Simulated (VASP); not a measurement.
# Nd2CoSi3 (P-6m2) in VASP: reference runs

Aim: a first look at Nd2CoSi3 with PBE, on the cell as given.

All numbers are computed with VASP 6.6.1; they aren't measurements. Logs are shortened: lines on timing, memory, paths and dates and some standing lists are left out, and cuts for length are marked.

## Step 1: Starting point

Symmetry: P-6m2, No. 187, hexagonal system. The conventional cell has a = 4.033 Å, b = 4.033 Å, c = 8.528 Å, α = 90.00°, β = 90.00°, γ = 120.00°. Nd (site symmetry 3m) is surrounded by 3 Co at 3.14 Å and 9 Si at 3.14 to 3.18 Å. Co (site symmetry -6m2) is surrounded by 3 Si at 2.33 Å. Around Si (site symmetry -6m2) lie 3 Si at 2.33 Å. Si (site symmetry -6m2) has 3 Co at 2.33 Å as nearest neighbours. Around Si (site symmetry -6m2) lie 3 Si at 2.33 Å.

The cell comes from a database or a generator and needn't be the stable form of this composition.

## Step 2: Single point, PBE, collinear spin, ferromagnetic start

File INCAR:

```
SYSTEM = Nd2CoSi3
PREC = Accurate
ENCUT = 520
EDIFF = 1E-7
ISMEAR = -1
SIGMA = 0.05
LREAL = .FALSE.
LASPH = .TRUE.
NELM = 100
ALGO = Normal
ISIF = 2
LWAVE = .FALSE.
LCHARG = .FALSE.
ISPIN = 2
MAGMOM = 3 3 2 0 0 0
LORBIT = 11
LMAXMIX = 6
GGA = PE
NBANDS = 38
```

File KPOINTS:

```
Automatic mesh
0
G
  8 8 3
  0 0 0
```

File POSCAR:

```
Nd2CoSi3
1.0
    4.0327653041      0.0000000000      0.0000000000
   -2.0163826521      3.4924772009      0.0000000000
    0.0000000000      0.0000000000      8.5275300000
Nd Co Si
2 1 3
Direct
    0.3333333333      0.6666666667      0.7533150000
    0.3333333333      0.6666666667      0.2466850000
    0.6666666667      0.3333333333      0.0000000000
    0.0000000000      0.0000000000      0.5000000000
    0.0000000000      0.0000000000      0.0000000000
    0.6666666667      0.3333333333      0.5000000000
```

Potentials or basis: VASP PAW PBE potentials, release 64 (Nd, Co, Si).

Run with:

```bash
cat potpaw_PBE.64/Nd/POTCAR potpaw_PBE.64/Co/POTCAR potpaw_PBE.64/Si/POTCAR > POTCAR
mpirun -np 1 vasp_std > vasp.out
```

OUTCAR:

```text
SYSTEM = Nd2CoSi3
   PREC = Accurate
   ENCUT = 520
   EDIFF = 1E-7
   ISMEAR = -1
   LREAL = .FALSE.
   LASPH = .TRUE.
   NELM = 100
   ISIF = 2
   ISPIN = 2
   LORBIT = 11
   GGA = PE

 ion  position               nearest neighbor table
   1  0.333  0.667  0.753-   3 3.14   5 3.14   3 3.14   5 3.14   5 3.14   3 3.14   6 3.18   4 3.18
                             6 3.18   4 3.18   4 3.18   6 3.18
   2  0.333  0.667  0.247-   3 3.14   5 3.14   3 3.14   5 3.14   5 3.14   3 3.14   6 3.18   4 3.18
                             6 3.18   4 3.18   4 3.18   6 3.18
   3  0.667  0.333  0.000-   5 2.33   5 2.33   5 2.33   2 3.14   1 3.14   2 3.14   1 3.14   1 3.14
                             2 3.14
   4  0.000  0.000  0.500-   6 2.33   6 2.33   6 2.33   1 3.18   2 3.18   1 3.18   2 3.18   1 3.18
                             2 3.18
   5  0.000  0.000  0.000-   3 2.33   3 2.33   3 2.33   1 3.14   2 3.14   1 3.14   2 3.14   1 3.14
                             2 3.14
   6  0.667  0.333  0.500-   4 2.33   4 2.33   4 2.33   2 3.18   1 3.18   2 3.18   1 3.18   1 3.18
                             2 3.18

  LATTYP: Found a hexagonal cell.
 ALAT       =     4.0327653041
 C/A-ratio  =     2.1145614379

  Lattice vectors:

 A1 = (   4.0327653041,   0.0000000000,   0.0000000000)
 A2 = (  -2.0163826521,   3.4924772009,   0.0000000000)
 A3 = (   0.0000000000,   0.0000000000,   8.5275300000)

Analysis of symmetry for initial positions (statically):
=====================================================================
 Subroutine PRICEL returns:
 Original cell was already a primitive cell.

 Routine SETGRP: Setting up the symmetry group for a
 hexagonal supercell.

 Subroutine GETGRP returns: Found 12 space group operations
 (whereof 12 operations were pure point group operations)
 out of a pool of 24 trial point group operations.

The static configuration has the point symmetry D_3h.

Analysis of symmetry for dynamics (positions and initial velocities):
=====================================================================
 Subroutine PRICEL returns:
 Original cell was already a primitive cell.

 Routine SETGRP: Setting up the symmetry group for a
 hexagonal supercell.

 Subroutine GETGRP returns: Found 12 space group operations
 (whereof 12 operations were pure point group operations)
 out of a pool of 24 trial point group operations.

The dynamic configuration has the point symmetry D_3h.

Analysis of structural, dynamic, and magnetic symmetry:
=====================================================================
 Subroutine PRICEL returns:
 Original cell was already a primitive cell.

 Routine SETGRP: Setting up the symmetry group for a
 hexagonal supercell.

 Subroutine GETGRP returns: Found 12 space group operations
 (whereof 12 operations were pure point group operations)
 out of a pool of 24 trial point group operations.

The overall configuration has the point symmetry D_3h.

 Subroutine INISYM returns: Found 12 space group operations
 (whereof 12 operations are pure point group operations),
 and found     1 'primitive' translations

----------------------------------------------------------------------------------------

                                     Primitive cell

  volume of cell :     120.1046

  direct lattice vectors                    reciprocal lattice vectors
     4.032765304  0.000000000  0.000000000     0.247968807  0.143164857  0.000000000
    -2.016382652  3.492477201  0.000000000     0.000000000  0.286329715  0.000000000
     0.000000000  0.000000000  8.527530000     0.000000000  0.000000000  0.117267251

  length of vectors
     4.032765304  4.032765304  8.527530000     0.286329715  0.286329715  0.117267251

  position of ions in fractional coordinates (direct lattice)
     0.333333333  0.666666667  0.753315000
     0.333333333  0.666666667  0.246685000
     0.666666667  0.333333333  0.000000000
     0.000000000  0.000000000  0.500000000
[... 58 lines left out ...]
  0.250000  0.250000  0.333333     12.000000
  0.375000  0.250000  0.333333     12.000000
   k-points           NKPTS =     20   k-points in BZ     NKDIM =     20   number of bands    NBANDS=     38
   number of dos      NEDOS =    301   number of ions     NIONS =      6
   total plane-waves  NPLWV =  57600
   dimension x,y,z NGX =    30 NGY =   30 NGZ =   64
   dimension x,y,z NGXF=    60 NGYF=   60 NGZF=  128
   ions per type =               2   1   3
   NGX,Y,Z   is equivalent  to a cutoff of  12.37, 12.37, 12.48 a.u.
   NGXF,Y,Z  is equivalent  to a cutoff of  24.73, 24.73, 24.95 a.u.
 SYSTEM =  Nd2CoSi3
   PREC   = accura    normal or accurate (medium, high low for compatibility)
   ISTART =      0    job   : 0-new  1-cont  2-samecut
   ICHARG =      2    charge: 1-file 2-atom 10-const
   ISPIN  =      2    spin polarized calculation?
   LNONCOLLINEAR =      F non collinear calculations
   LSORBIT =      F    spin-orbit coupling
   LASPH  =      T    aspherical Exc in radial PAW
   ENCUT  =  520.0 eV  38.22 Ry    6.18 a.u.   7.50  7.50 15.86*2*pi/ulx,y,z
   NELM   =    100;   NELMIN=  2; NELMDL= -5     # of ELM steps
   EDIFF  = 0.1E-06   stopping-criterion for ELM
   LREAL  =      F    real-space projection
   EDIFFG = 0.1E-05   stopping-criterion for IOM
   NSW    =      0    number of steps for IOM
   IBRION =     -1    ionic relax: 0-MD 1-quasi-New 2-CG
   NFREE  =      0    steps in history (QN), initial steepest desc. (CG)
   ISIF   =      2    stress and relaxation
   ISYM   =      2    0-nonsym 1-usesym 2-fastsym
   POTIM  = 0.5000    time-step for ionic-motion
   TEBEG  =    0.0;   TEEND  =   0.0 temperature during run
   PSTRESS=    0.0 pullay stress
   NELECT =      49.0000    total number of electrons
   NUPDOWN=      -1.0000    fix difference up-down
   EMIN   =  10.00;   EMAX   =-10.00  energy-range for DOS
   EFERMI =   0.00;   METHOD = LEGACY
   ISMEAR =    -1;   SIGMA  =   0.05  broadening in eV -4-tet -1-fermi 0-gaus
   EFERMI_NEDOS =   21; number of points for ismear=-14 and -15
   IALGO  =     38    algorithm
   IMIX   =      4    mixing-type and parameters
     AMIX     =   0.40;   BMIX     =  1.00
     AMIX_MAG =   1.60;   BMIX_MAG =  1.00
  volume/ion in A,a.u.               =      20.02       135.08
  Fermi-wavevector in a.u.,A,eV,Ry     =   1.214191  2.294488 20.058515  1.474259
  Thomas-Fermi vector in A             =   2.349619
   LORBIT       =     11    0 simple, 1 ext, 2 COOP (PROOUT), +10 PAW based schemes
   GGA     = PE    functional components
   LHFCALC =     F    Hartree Fock is set to
   AEXX    =    0.0000 exact exchange contribution
   IVDW    =     0    specifies the selected vdW correction
   LEPSILON=     F    determine dielectric tensor
   LRPA    =     F    only Hartree local field effects (RPA)
 spin polarized calculation
  energy-cutoff  :      520.00
  volume of cell :      120.10
 maximum number of plane-waves:      3289
 NGX is ok and might be reduce to    30
   NGX = 15   NGY = 15   NGZ = 31

 number of electron      48.9999995 magnetization      10.5919297

 number of electron      48.9999993 magnetization       6.6286953

 Free energy of the ion-electron system (eV)
  ---------------------------------------------------
  ext. energy  EPLUGINS =         0.00000000
  ---------------------------------------------------
  free energy    TOTEN  =       -39.82217385 eV

  energy without entropy =      -39.69197995  energy(sigma->0) =      -39.75707690

 E-fermi :   6.7656     XC(G=0): -10.7653

 val. band max:        6.7646986751   @ k =   0.2500   0.0000   0.0000
 cond. band min:       6.7730500438   @ k =   0.1250   0.0000   0.0000
 fundamental gap:      0.0083513687
 Fermi energy:         6.7656372712

 spin component 1

 k-point     1 :       0.0000    0.0000    0.0000
  band No.  band energies     occupation
      1     -30.1733      1.00000
      2     -30.1647      1.00000
      3     -11.6922      1.00000
      4     -11.3894      1.00000
      5     -11.2185      1.00000
      6     -11.2185      1.00000
[... 769 lines left out ...]
     35       7.4498      0.00000
     36       7.4912      0.00000
 Fermi energy:         6.7656372712

 spin component 2

 k-point     1 :       0.0000    0.0000    0.0000
  band No.  band energies     occupation
      1     -28.6952      1.00000
      2     -28.6850      1.00000
      3     -10.6882      1.00000
      4     -10.3131      1.00000
      5     -10.1087      1.00000
      6     -10.1087      1.00000
[... 769 lines left out ...]
     35       9.4146      0.00000
     36       9.4515      0.00000
 [bands above 36 left out]

------------------------ aborting loop because EDIFF is reached ----------------------------------------

  FORCE on cell =-STRESS in cart. coord.  units (eV):
  Direction    XX          YY          ZZ          XY          YZ          ZX
  --------------------------------------------------------------------------------------
  -------------------------------------------------------------------------------------
  Total       -0.6979846     -0.6979846     -0.9027725      0.0000000      0.0000000      0.0000000
  in kB       -9.3110069     -9.3110069    -12.0428457      0.0000000      0.0000000      0.0000000
  external PRESSURE =     -10.2216198 kB  Pullay stress =       0.0000000 kB

 VOLUME and BASIS-vectors are now :
 -----------------------------------------------------------------------------
  energy-cutoff  :      520.00
  volume of cell :      120.10
      direct lattice vectors                 reciprocal lattice vectors
     4.032765304  0.000000000  0.000000000     0.247968807  0.143164857  0.000000000
    -2.016382652  3.492477201  0.000000000     0.000000000  0.286329715  0.000000000
     0.000000000  0.000000000  8.527530000     0.000000000  0.000000000  0.117267251

 POSITION                                       TOTAL-FORCE (eV/Angst)
 -----------------------------------------------------------------------------------
     -0.00000      2.32832      6.42392        -0.000000      0.000000      0.238502
     -0.00000      2.32832      2.10361        -0.000000      0.000000     -0.238502
      2.01638      1.16416      0.00000         0.000000     -0.000000      0.000000
      0.00000      0.00000      4.26377         0.000000      0.000000      0.000000
      0.00000      0.00000      0.00000        -0.000000      0.000000      0.000000
      2.01638      1.16416      4.26377         0.000000      0.000000      0.000000
 -----------------------------------------------------------------------------------
    total drift:                                0.000003     -0.000001     -0.000000

  FREE ENERGIE OF THE ION-ELECTRON SYSTEM (eV)
  ---------------------------------------------------
  free  energy   TOTEN  =       -39.8221738518 eV

  energy  without entropy=      -39.6919799454  energy(sigma->0) =      -39.75707690

 total charge

# of ion       s       p       d       f       tot
--------------------------------------------------
    1        1.985   5.417   0.518   3.216  11.136
    2        1.985   5.417   0.518   3.216  11.136
    3        0.490   0.394   7.398   0.000   8.281
    4        0.754   0.920   0.000   0.000   1.674
    5        0.778   0.891   0.000   0.000   1.669
    6        0.751   0.933   0.000   0.000   1.684
--------------------------------------------------
tot          6.744  13.971   8.434   6.431  35.580

 magnetization (x)

# of ion       s       p       d       f       tot
--------------------------------------------------
    1       -0.013  -0.115   0.056   3.113   3.041
    2       -0.013  -0.115   0.056   3.113   3.041
    3       -0.008   0.007  -0.210   0.000  -0.210
    4       -0.007  -0.007   0.000   0.000  -0.014
    5       -0.006  -0.006   0.000   0.000  -0.011
    6       -0.007  -0.007   0.000   0.000  -0.013
--------------------------------------------------
tot         -0.053  -0.242  -0.097   6.226   5.834
```

Run time: 19 min. Hardware: 1 thread of AMD EPYC 7R13 (Zen 3), shared host; peak memory 0.34 GiB.

What came out:

| Item | Value |
| --- | --- |
| Free energy | -39.8222 eV |
| Pressure | -1.0 GPa |
| Largest force | 0.239 eV/Å |
| Band gap on the k mesh | none (metal or under the smearing width) |
| Net moment | 6.63 μB per cell |
| Site moments | Nd +3.04; Co -0.21; Si -0.01 μB |
| Valence electrons inside the program's atomic spheres | Nd 11.14; Co 8.28; Si 1.67, 1.68 |

Forces on the atoms (eV/Å):
```
Nd   0.000  0.000  0.239
Nd   0.000  0.000 -0.239
Co   0.000  0.000  0.000
Si   0.000  0.000  0.000
Si   0.000  0.000  0.000
Si   0.000  0.000  0.000
```

Stress tensor (GPa, compression positive):
```
-0.93  0.00  0.00
 0.00 -0.93  0.00
 0.00  0.00 -1.20
```

Caveat: the magnetic or orbital state may not be the lowest; spin-orbit coupling is left out, which moves the levels of the heavy elements; without U or exact exchange the f levels are misplaced, which can close gaps and shift moments and volumes. The state reached can hang on the start; a lower one may exist.
